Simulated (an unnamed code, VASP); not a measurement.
# SiC (Moissanite 3C) in two plane-wave programs

Aim: how closely do two programs agree when they are given the same cell, functional and k mesh? The structure shown is the end of the unnamed-code relaxation below.

Main program and level: unnamed code; plane waves, with VASP 6.6.1 beside it; PBE.

**1. The structure**

Symmetry: I-4m2, No. 119, tetragonal system. Conventional cell: a = 3.089 Å, b = 3.089 Å, c = 4.424 Å, α = 90.00°, β = 90.00°, γ = 90.00°. Nearest to C lie 4 Si at 1.90 Å. Nearest to Si lie 4 C at 1.90 Å. Farther neighbours are not listed.

As a file:

```cif
data_structure
_symmetry_space_group_name_H-M 'P 1'
_symmetry_Int_Tables_number 1
_cell_length_a 3.1087
_cell_length_b 3.1087
_cell_length_c 3.0894
_cell_angle_alpha 60.205
_cell_angle_beta 60.205
_cell_angle_gamma 59.590
_cell_volume 21.11
loop_
_atom_site_label
_atom_site_type_symbol
_atom_site_fract_x
_atom_site_fract_y
_atom_site_fract_z
_atom_site_occupancy
C1 C 0.75000 0.75000 0.75000 1
Si2 Si 0.00000 0.00000 0.00000 1
```

**2. The unnamed code: relaxation, PBE**

The unnamed code runs on its PAW soft_1 files.

This run makes the geometry at which the two programs are then compared.

Input file input.yaml:

```yaml
crystal:
  lattice:
    - [0.0, 2.1898563756, 2.2117549394]
    - [2.1898563756, 0.0, 2.2117549394]
    - [2.1898563756, 2.1898563756, 0.0]
  atoms:
    - { symbol: C, position: [0.75, 0.75, 0.75] }
    - { symbol: Si, position: [0.0, 0.0, 0.0] }
  conventional_axes: [[-1, 1, 1], [1, -1, 1], [1, 1, -1]]
kpoints:
  mp_grid: { grid: [12, 12, 12] }
hamiltonian:
  xc: pbe
  pseudopotentials: { kind: paw, paw: { folder: soft_1 } }
scf:
  occupations: { method: gaussian, width: 0.02 }
output:
  forces: true
  stress: true
  eigenvalues: true
relax:
  adjacent_minimum: "off"
  f_tol: 0.001
  max_steps: 60
  cell: { stress_tol: 0.01, fix: [c, angles] }
```

Run with:

```console
$ dft run input.yaml --threads 4 --pin off --max-ram 10240MiB --backend cpu --events-out ev --progress --plain --runs-dir out
```

Numbers of over 12 decimals in the logs are rounded to 6 here.

The program printed:

```text
Engine: dft, aarch64-unknown-linux-gnu
Pseudopotentials: kind: paw
Pseudopotential: C, paw, valence charge 4, recommended cutoff 420 eV (normal), soft_1/C.paw
Pseudopotential: Si, paw, valence charge 4, recommended cutoff 420 eV (normal), soft_1/Si.paw
Functional definition: PBE
  parameter kappa = 0.804
  parameter beta = 0.066725
  exchange = pbe_x(kappa = kappa, mu = beta*pi^2/3)
  correlation = pbe_c(beta = beta)
Crystal: 2 atoms, lattice volume = 21.213 Å³
Basis set: ecut = 420 eV, 411 PW (Γ), exchange–correlation on 48×48×48 points (8 copies of the dense FFT grid, shifted against one another)
Bands: 8, of which v1, the nominal top of the filled ones, is band 4 counted from 1 (3 counted from 0)
Symmetry: 8 space group operations
Space group: I-4m2 (ITA 119), of the structure as read, at distance tolerance 2.8e-5 Å
k-points: 163 of 1728 (time reversal used)
Non-local potential: C, projectors of the file, l = 0: 2, l = 1: 2, l = 2: 1
Non-local potential: Si, projectors of the file, l = 0: 2, l = 1: 2, l = 2: 1
PAW form: soft (Blöchl's): semilocal exchange-correlation on the pseudo side does not see the compensation charge
PAW one-centre angular grid: C, 110 points (default); XC on 64 Gauss nodes
PAW one-centre angular grid: Si, 110 points (default); XC on 64 Gauss nodes
Initial density: superposition of atomic densities (chi_scale 0.1, normalization cell, long waves kept (reshape's long-wave potential 0.00 eV rms))
Initial wavefunctions: pseudopotential atomic-orbital guess
Functional: x = pbe(κ = 0.804, μ = 0.219515), c = pbe(β = 0.066725)
SCF iter   1: F=—  HF=-888.589846 eV  |F-HF|=—  |Δ(HF+E_count)|=         —  Δρ=1.33e-1  dr2=4.69e0  ethr=3.10e-3  ⟨swp⟩=6.0  Hψ=11111  notcnv=0
preconditioner: auto → none  [insulator: Δε(μ)=3.191 eV  Ē_g=14.486 eV  σ=0.020 eV  W_gap=1.00  n_scr=0 (ndim 8)  ℏωp=22.8 eV  f_vac=0.000  D(μ)=0.00/eV (n_scr^D=0)  ε∞_Penn≈3.5]
SCF iter   2: F=—  HF=-887.245148 eV  |F-HF|=—  |Δ(HF+E_count)|=    1.34e0  Δρ=4.99e-2  dr2=3.41e-1  ethr=3.10e-3  ⟨swp⟩=3.0  Hψ=4504  notcnv=0
SCF iter   3: F=—  HF=-887.162342 eV  |F-HF|=—  |Δ(HF+E_count)|=   8.28e-2  Δρ=1.97e-2  dr2=4.31e-2  ethr=3.10e-3  ⟨swp⟩=2.2  Hψ=2690  notcnv=0
SCF iter   4: F=—  HF=-887.160317 eV  |F-HF|=—  |Δ(HF+E_count)|=   2.02e-3  Δρ=1.31e-3  dr2=2.61e-4  ethr=5.39e-4  ⟨swp⟩=2.0  Hψ=1956  notcnv=0
SCF iter   5: F=—  HF=-887.160436 eV  |F-HF|=—  |Δ(HF+E_count)|=   1.19e-4  Δρ=2.33e-4  dr2=3.84e-6  ethr=3.27e-6  ⟨swp⟩=2.4  Hψ=1962  notcnv=0
SCF iter   6: F=—  HF=-887.160449 eV  |F-HF|=—  |Δ(HF+E_count)|=   1.27e-5  Δρ=6.60e-5  dr2=4.56e-7  ethr=4.80e-8  ⟨swp⟩=2.0  Hψ=1956  notcnv=0
SCF iter   7: F=-887.160448 eV  HF=-887.160448 eV  |F-HF|=3.22e-9  |Δ(HF+E_count)|=   1.22e-7  Δρ=9.61e-6  dr2=9.57e-9  ethr=1.25e-9  ⟨swp⟩=5.1  Hψ=6237  notcnv=0
SCF 1 converged in 7 iterations: F = -887.160448 eV  dr2 = 9.57e-9
  greatest PAW one-centre occupation: 0.644 electrons in one spin orbital (limit 2), on the C atom at site 0 (counted from 0), in its partial waves of l = 0
relax step   1: F+E_penalty+E_count = -887.16044845 eV  Δ(F+E_penalty+E_count) = +0.000e0 eV  max|allowed force component| = 2.082e-16 eV/Å  Δτ_max = 0.0000 Å  P = -2.085 GPa  Ω = 21.213 Å³  fix = [c, alpha, beta, gamma]  reactions: c -3.814 GPa  (7 SCF iters, dr2 threshold 1.00e-7 eV, accepted)
[...]
relax step   2: F+E_penalty+E_count = -887.16082912 eV  Δ(F+E_penalty+E_count) = -3.807e-4 eV  max|allowed force component| = 1.943e-16 eV/Å  Δτ_max = 0.0000 Å  P = -1.489 GPa  Ω = 21.152 Å³  energy of the carried Pulay correction = +5.356e-5 eV  fix = [c, alpha, beta, gamma]  reactions: c -3.478 GPa  (4 SCF iters, dr2 threshold 2.00e-7 eV, accepted)
[...]
relax step   3: F+E_penalty+E_count = -887.16092935 eV  Δ(F+E_penalty+E_count) = -1.002e-4 eV  max|allowed force component| = 1.943e-16 eV/Å  Δτ_max = 0.0000 Å  P = -1.079 GPa  Ω = 21.110 Å³  energy of the carried Pulay correction = +9.005e-5 eV  fix = [c, alpha, beta, gamma]  reactions: c -3.246 GPa  (4 SCF iters, dr2 threshold 2.00e-7 eV, accepted)
[...]
relax step   4: F+E_penalty+E_count = -887.16083618 eV  Δ(F+E_penalty+E_count) = +9.318e-5 eV  max|allowed force component| = 1.492e-16 eV/Å  Δτ_max = 0.0000 Å  P = -1.087 GPa  Ω = 21.110 Å³  fix = [c, alpha, beta, gamma]  reactions: c -3.250 GPa  stress off target by 5.33e-3 GPa on what of the cell is left free  SCF on the basis re-selected at this cell (its energy is not comparable with the rows above)  (5 SCF iters)
basis re-selected at this cell: Δ(F+E_penalty+E_count) = +9.318e-5 eV, ΔP = -0.007 GPa vs the last step (what re-selecting the basis moved, of the pressure what is left beyond the Pulay correction that the steps carried, after the strain that the cell walked since its last selection, with what the two solves' SCF thresholds leave and, on support functions, any second-order correction that the steps lacked; it is no m [...]
SCF converged after 5 iterations
Free energy (F): -887.160836 eV
Harris-Foulkes:  -887.160836 eV  (|F-HF|=6.82e-13)
Internal energy: -887.160836 eV  (E = F + TS)
E sigma→0 (E₀):  -887.160836 eV
Fermi energy:    9.916684 eV
--- Per-component energies (eV) ---
  E_band       = 27.097866
  E_kinetic    = 132.290292
  E_local      = -96.679425  (includes V_loc(G=0)·N_el)
  E_nonlocal   = 44.958505
  E_hartree    = 32.024421
  E_xc         = -105.308047
  E_vxc        = -108.227143  (∫ρ·V_xc dr)
  E_paw        = -611.549773  (= ΣΔE_a)
  E_vpaw       = -9.293253  (= ΣTr[D̂ρ^β])
  E_aug_tail   = 0.000053  (compensation charges beyond the density's cutoff)
  E_ewald      = -282.896862
  E_smearing   = -0.000000  (= −TS)
  E_closure    = 0.000000  (closes the sum)
  Σ components = -887.160836   (vs F -887.160836, Δ=0.00e0)
--- Forces (eV/Å), atoms counted from 1 ---
  atom   1  C      0.00000000    -0.00000000     0.00000000
  atom   2  Si     0.00000000     0.00000000    -0.00000000
  max |Σ_I F_I| component: 9.02e-17 eV/Å
--- Stress (GPa, compression-positive) ---
       -0.005329       0.000000      -0.000000
        0.000000      -0.005329       0.000000
       -0.000000       0.000000      -3.249980
  P = ⅓ Tr σ = -1.0869 GPa (-10.869 kbar)
--- Band table (eV; the first three rows and the last of 163) ---
  k-point 0: bands = ["-6.0200", "9.1747", "9.2600", "9.2600", "15.2027", "16.3896", "16.3896", "16.4221"]
  k-point 1: bands = ["-5.8864", "8.5031", "9.1066", "9.1692", "15.4654", "16.5119", "16.5658", "16.6018"]
  k-point 2: bands = ["-5.4896", "6.8726", "8.8607", "8.9447", "15.3760", "16.8983", "16.9248", "17.3904"]
  k-point 162: bands = ["-1.1581", "1.3924", "6.1675", "6.1675", "10.6840", "13.6306", "23.0420", "23.0420"]
--- Relaxed structure (3 steps of the walk, 3 accepted, 1 SCFs on fresh bases) ---
  F+E_penalty+E_count = -887.16083618 eV   max|allowed force component| = 1.492e-16 eV/Å   (the final SCF, on the basis selected at the relaxed cell)
  cell:  # Å, volume = 21.1103 Å³
    - [0, 2.184556, 2.2117549394]
    - [2.184556, 0, 2.2117549394]
    - [2.184556, 2.184556, 0]
  atoms:
    - { symbol: C, position: [0.75, 0.75, 0.75] }
    - { symbol: Si, position: [0, 0, 0] }
```

Wall time 3.2 s (4 threads of Arm Neoverse V2, shared host); peak memory 0.33 GiB.

The column dr2 measures how far the density is from self-consistency, as an energy; F and HF (Harris–Foulkes) agree once it is small.

**3. VASP: single point, PBE, pair 1**

The same cell, functional, mesh and smearing now go to VASP, with its own data sets.

Lines of VASP's logs that name or quote its potential files are left out.

Input file INCAR:

```
SYSTEM = SiC
PREC = Accurate
ENCUT = 600
EDIFF = 1E-06
NELM = 120
ISMEAR = 0
SIGMA = 0.02
LREAL = .FALSE.
ALGO = Normal
GGA = PE
NBANDS = 10
LORBIT = 11
LWAVE = .FALSE.
LCHARG = .FALSE.
ISIF = 2
LASPH = .TRUE.
GGA_COMPAT = .FALSE.
EFERMI = MIDGAP
```

Input file POSCAR:

```
SiC
1.0
    0.0000000000      2.1845563994      2.2117549394
    2.1845563994      0.0000000000      2.2117549394
    2.1845563994      2.1845563994      0.0000000000
C Si
1 1
Direct
    0.7500000000      0.7500000000      0.7500000000
    0.0000000000      0.0000000000      0.0000000000
```

Input file KPOINTS:

```
Automatic mesh
0
Gamma
12 12 12
0 0 0
```

Potentials, in the order of the species: C and Si (PBE family, release 64).

Run with:

```console
$ mpirun -np 1 vasp_std
```

The program printed:

```text
[banner, memory and clock lines left out]
running    1 mpi-ranks, on    1 nodes
 distrk:  each k-point on    1 cores,    1 groups
 distr:  one band on    1 cores,    1 groups

 POSCAR found type information on POSCAR C Si
 POSCAR found :  2 types and       2 ions
 LDA part: xc-table for (Slater+PW92), standard interpolation
 POSCAR, INCAR and KPOINTS ok, starting setup
 FFT: planning ... GRIDC
 FFT: planning ... GRID_SOFT
 FFT: planning ... GRID
 WAVECAR not read
 entering main loop
       N       E                     dE             d eps       ncg     rms          rms(c)
DAV:   1     0.674452297200E+01    0.67445E+01   -0.43770E+03  3308   0.766E+02
DAV:   2    -0.160967524995E+02   -0.22841E+02   -0.21820E+02  4274   0.118E+02
DAV:   3    -0.168558499497E+02   -0.75910E+00   -0.75752E+00  3846   0.194E+01
DAV:   4    -0.168591765609E+02   -0.33266E-02   -0.33263E-02  3742   0.158E+00
DAV:   5    -0.168591929540E+02   -0.16393E-04   -0.16393E-04  3830   0.105E-01    0.860E+00
DAV:   6    -0.151120017720E+02    0.17472E+01   -0.67189E+00  3398   0.124E+01    0.377E+00
DAV:   7    -0.150674916341E+02    0.44510E-01   -0.34898E-01  3852   0.368E+00    0.174E+00
DAV:   8    -0.150599328837E+02    0.75588E-02   -0.20277E-02  3394   0.103E+00    0.164E-01
DAV:   9    -0.150600709375E+02   -0.13805E-03   -0.15104E-03  4310   0.236E-01    0.111E-01
DAV:  10    -0.150601815556E+02   -0.11062E-03   -0.22051E-04  3610   0.985E-02    0.245E-02
DAV:  11    -0.150601838535E+02   -0.22979E-05   -0.40668E-05  3712   0.353E-02    0.598E-03
DAV:  12    -0.150601842619E+02   -0.40843E-06   -0.15780E-06  2090   0.867E-03
   1 F= -.15060184E+02 E0= -.15060184E+02  d E =0.000000E+00
```

Parts of OUTCAR (step 3):

```text
ion  position               nearest neighbor table
   1  0.750  0.750  0.750-   2 1.90   2 1.90   2 1.90   2 1.90
   2  0.000  0.000  0.000-   1 1.90   1 1.90   1 1.90   1 1.90

  LATTYP: Found a body centered tetragonal cell.
 ALAT       =     3.0894292878
 C/A-ratio  =     1.4318210474

 Subroutine GETGRP returns: Found  8 space group operations
 (whereof  8 operations were pure point group operations)

The static configuration has the point symmetry D_2d.

 Found    163 irreducible k-points:

   k-points           NKPTS =    163   k-points in BZ     NKDIM =    163   number of bands    NBANDS=     10

   dimension x,y,z NGX =    28 NGY =   28 NGZ =   28
   dimension x,y,z NGXF=    56 NGYF=   56 NGZF=   56

   ENCUT  =  600.0 eV  44.10 Ry    6.64 a.u.   6.21  6.21  6.17*2*pi/ulx,y,z

   NELECT =       8.0000    total number of electrons

 k-points in reciprocal lattice and weights: Automatic mesh
   0.00000000  0.00000000  0.00000000       0.001
   0.08333333 -0.00000000  0.00000000       0.005
   0.16666667  0.00000000  0.00000000       0.005
   0.25000000 -0.00000000  0.00000000       0.005
   0.33333333  0.00000000  0.00000000       0.005
   0.41666667 -0.00000000  0.00000000       0.005
   0.50000000 -0.00000000  0.00000000       0.002
   0.08333333  0.08333333  0.00000000       0.001
   0.16666667  0.08333333  0.00000000       0.005
[...]
-0.33333333  0.16666667  0.50000000       0.002
  -0.25000000  0.25000000  0.50000000       0.001

 average (electrostatic) potential at core
       1 -45.0695       2 -80.6498

 E-fermi :   8.5676

 k-point     1 :       0.0000    0.0000    0.0000
  band No.  band energies     occupation
      1      -7.3635      2.00000
      2       7.8268      2.00000
      3       7.9120      2.00000
      4       7.9120      2.00000
      5      13.8814      0.00000
      6      15.0433      0.00000
      7      15.0433      0.00000
      8      15.0764      0.00000
      9      22.0825      0.00000
    ...

 k-point     2 :       0.0833   -0.0000    0.0000
  band No.  band energies     occupation
      1      -7.2298      2.00000
      2       7.1560      2.00000
      3       7.7588      2.00000
      4       7.8215      2.00000
      5      14.1405      0.00000
      6      15.1685      0.00000
      7      15.2200      0.00000
      8      15.2571      0.00000
      9      21.3791      0.00000
    ...

 k-point     3 :       0.1667    0.0000    0.0000
  band No.  band energies     occupation
      1      -6.8329      2.00000
      2       5.5264      2.00000
      3       7.5134      2.00000
      4       7.5974      2.00000
      5      14.0417      0.00000
      6      15.5540      0.00000
      7      15.5800      0.00000
      8      16.0566      0.00000
      9      20.6569      0.00000
    ...

  Total       -0.0231807     -0.0231807     -0.4519741      0.0000000      0.0000000      0.0000000
  in kB       -1.7593144     -1.7593144    -34.3028846      0.0000000      0.0000000      0.0000000
  external PRESSURE =     -12.6071711 kB  Pullay stress =       0.0000000 kB

  energy-cutoff  :      600.00
  volume of cell :       21.11
      direct lattice vectors                 reciprocal lattice vectors
     0.000000000  2.184556399  2.211754939    -0.228879419  0.228879419  0.226064828
     2.184556399  0.000000000  2.211754939     0.228879419 -0.228879419  0.226064828
     2.184556399  2.184556399  0.000000000     0.228879419  0.228879419 -0.226064828

 POSITION                                       TOTAL-FORCE (eV/Angst)
 -----------------------------------------------------------------------------------
      3.27683      3.27683      3.31763        -0.000000     -0.000000     -0.000000
      0.00000      0.00000      0.00000         0.000000      0.000000      0.000000
 -----------------------------------------------------------------------------------
    total drift:                                0.000000      0.000000      0.000000

  FREE ENERGIE OF THE ION-ELECTRON SYSTEM (eV)
  ---------------------------------------------------
  free  energy   TOTEN  =       -15.0601842619 eV

  energy  without entropy=      -15.0601842619  energy(sigma->0) =      -15.06018426

 total charge
# of ion       s       p       d       tot
------------------------------------------
    1        0.834   1.691   0.000   2.524
    2        0.706   0.957   0.000   1.663
--------------------------------------------------
tot          1.540   2.647   0.000   4.187

[... 3 further parts left out ...]
```

The run ends at a pressure of -1.26 GPa.

**4. Comparison**

Known differences besides the potentials themselves: the cutoff is 420 eV in the unnamed code and 600 eV in VASP; the unnamed code's pressure holds a Pulay correction, VASP's none. Total energies have different zeros and are not compared.

The two programs side by side:

| quantity | unnamed code | VASP | difference |
| --- | --- | --- | --- |
| pressure (GPa) | -1.09 | -1.26 | +0.17 |
| gap on the k mesh (eV) | 1.313 | 1.311 | +0.002 |

A gap on the mesh is an upper bound, since the band edges may lie between its points.

**5. The unnamed code: relaxation, PBE**

This run makes the geometry at which the two programs are then compared. The cell compared in this pair holds 21.22 Å³, against 21.11 Å³ for the pair before.

The structure compared here is the end of the unnamed-code relaxation.

input.yaml, as its differences from that of step 2:

```diff
@@ -2,5 +2,5 @@
   lattice:
-    - [0.0, 2.1898563756, 2.2117549394]
-    - [2.1898563756, 0.0, 2.2117549394]
-    - [2.1898563756, 2.1898563756, 0.0]
+    - [0.0, 2.1845563994, 2.2336535032]
+    - [2.1845563994, 0.0, 2.2336535032]
+    - [2.1845563994, 2.1845563994, 0.0]
   atoms:
```

Run with:

```console
$ dft run input.yaml --threads 4 --pin off --max-ram 10240MiB --backend cpu --events-out ev --progress --plain --runs-dir out
```

The program printed:

```text
[...]
Crystal: 2 atoms, lattice volume = 21.319 Å³
Basis set: ecut = 420 eV, 411 PW (Γ), exchange–correlation on 48×48×48 points (8 copies of the dense FFT grid, shifted against one another)
Bands: 8, of which v1, the nominal top of the filled ones, is band 4 counted from 1 (3 counted from 0)
Symmetry: 8 space group operations
[...]
k-points: 163 of 1728 (time reversal used)
[...]
P = ⅓ Tr σ = -2.1992 GPa (-21.992 kbar)
--- Band table (eV; the first three rows and the last of 163) ---
[...]
--- Relaxed structure (3 steps of the walk, 3 accepted, 1 SCFs on fresh bases) ---
[...]
cell:  # Å, volume = 21.2213 Å³
    - [0, 2.179532, 2.2336535032]
    - [2.179532, 0, 2.2336535032]
    - [2.179532, 2.179532, 0]
  atoms:
    - { symbol: C, position: [0.75, 0.75, 0.75] }
    - { symbol: Si, position: [0, 0, 0] }
[key lines of the parts left out:]
SCF converged after 5 iterations
Free energy (F): -887.154457 eV
Fermi energy:    9.853097 eV
```

Elapsed: 3.2 s, on 4 threads of Arm Neoverse V2, shared host; peak memory 0.33 GiB.

**6. VASP: single point, PBE, pair 2**

The same cell, functional, mesh and smearing now go to VASP, with its own data sets.

INCAR is that of step 3.

Input file POSCAR:

```
SiC
1.0
    0.0000000000      2.1795315108      2.2336535032
    2.1795315108      0.0000000000      2.2336535032
    2.1795315108      2.1795315108      0.0000000000
C Si
1 1
Direct
    0.7500000000      0.7500000000      0.7500000000
    0.0000000000      1.0000000000      0.0000000000
```

KPOINTS is that of step 3.

Run with:

```console
$ mpirun -np 1 vasp_std
```

The program printed:

```text
[... set-up lines as in an earlier step ...]
 entering main loop
       N       E                     dE             d eps       ncg     rms          rms(c)
DAV:   1     0.577285982097E+01    0.57729E+01   -0.43036E+03  3348   0.762E+02
DAV:   2    -0.161346415820E+02   -0.21908E+02   -0.20767E+02  4258   0.119E+02
DAV:   3    -0.168353111747E+02   -0.70067E+00   -0.69921E+00  3892   0.187E+01
DAV:   4    -0.168382999456E+02   -0.29888E-02   -0.29885E-02  3786   0.149E+00
[...]
DAV:  10    -0.150537653298E+02   -0.11149E-03   -0.22313E-04  3608   0.990E-02    0.245E-02
DAV:  11    -0.150537676533E+02   -0.23235E-05   -0.41344E-05  3740   0.355E-02    0.598E-03
DAV:  12    -0.150537680665E+02   -0.41315E-06   -0.16074E-06  2116   0.873E-03
   1 F= -.15053768E+02 E0= -.15053768E+02  d E =0.000000E+00
```

Hardware: 1 MPI rank of AMD EPYC 9R14 (Zen 4), shared host.

(Part 1 of 2 ends here.)

[Lines on the potential files, build, host, timing and source positions are cut from VASP's logs without a mark.]

[Logs are printed without paths, hosts, clocks, repeated set-up lines and the standing remarks that a program may print on its own settings, such as how far it seeks lower states.]

[Hosts, paths, dates, database ids (printed as entryN), source tags and the programs' standing remarks are cut or masked in the printed files.]

[VASP runs that did not converge can be left out without a line of their own.]
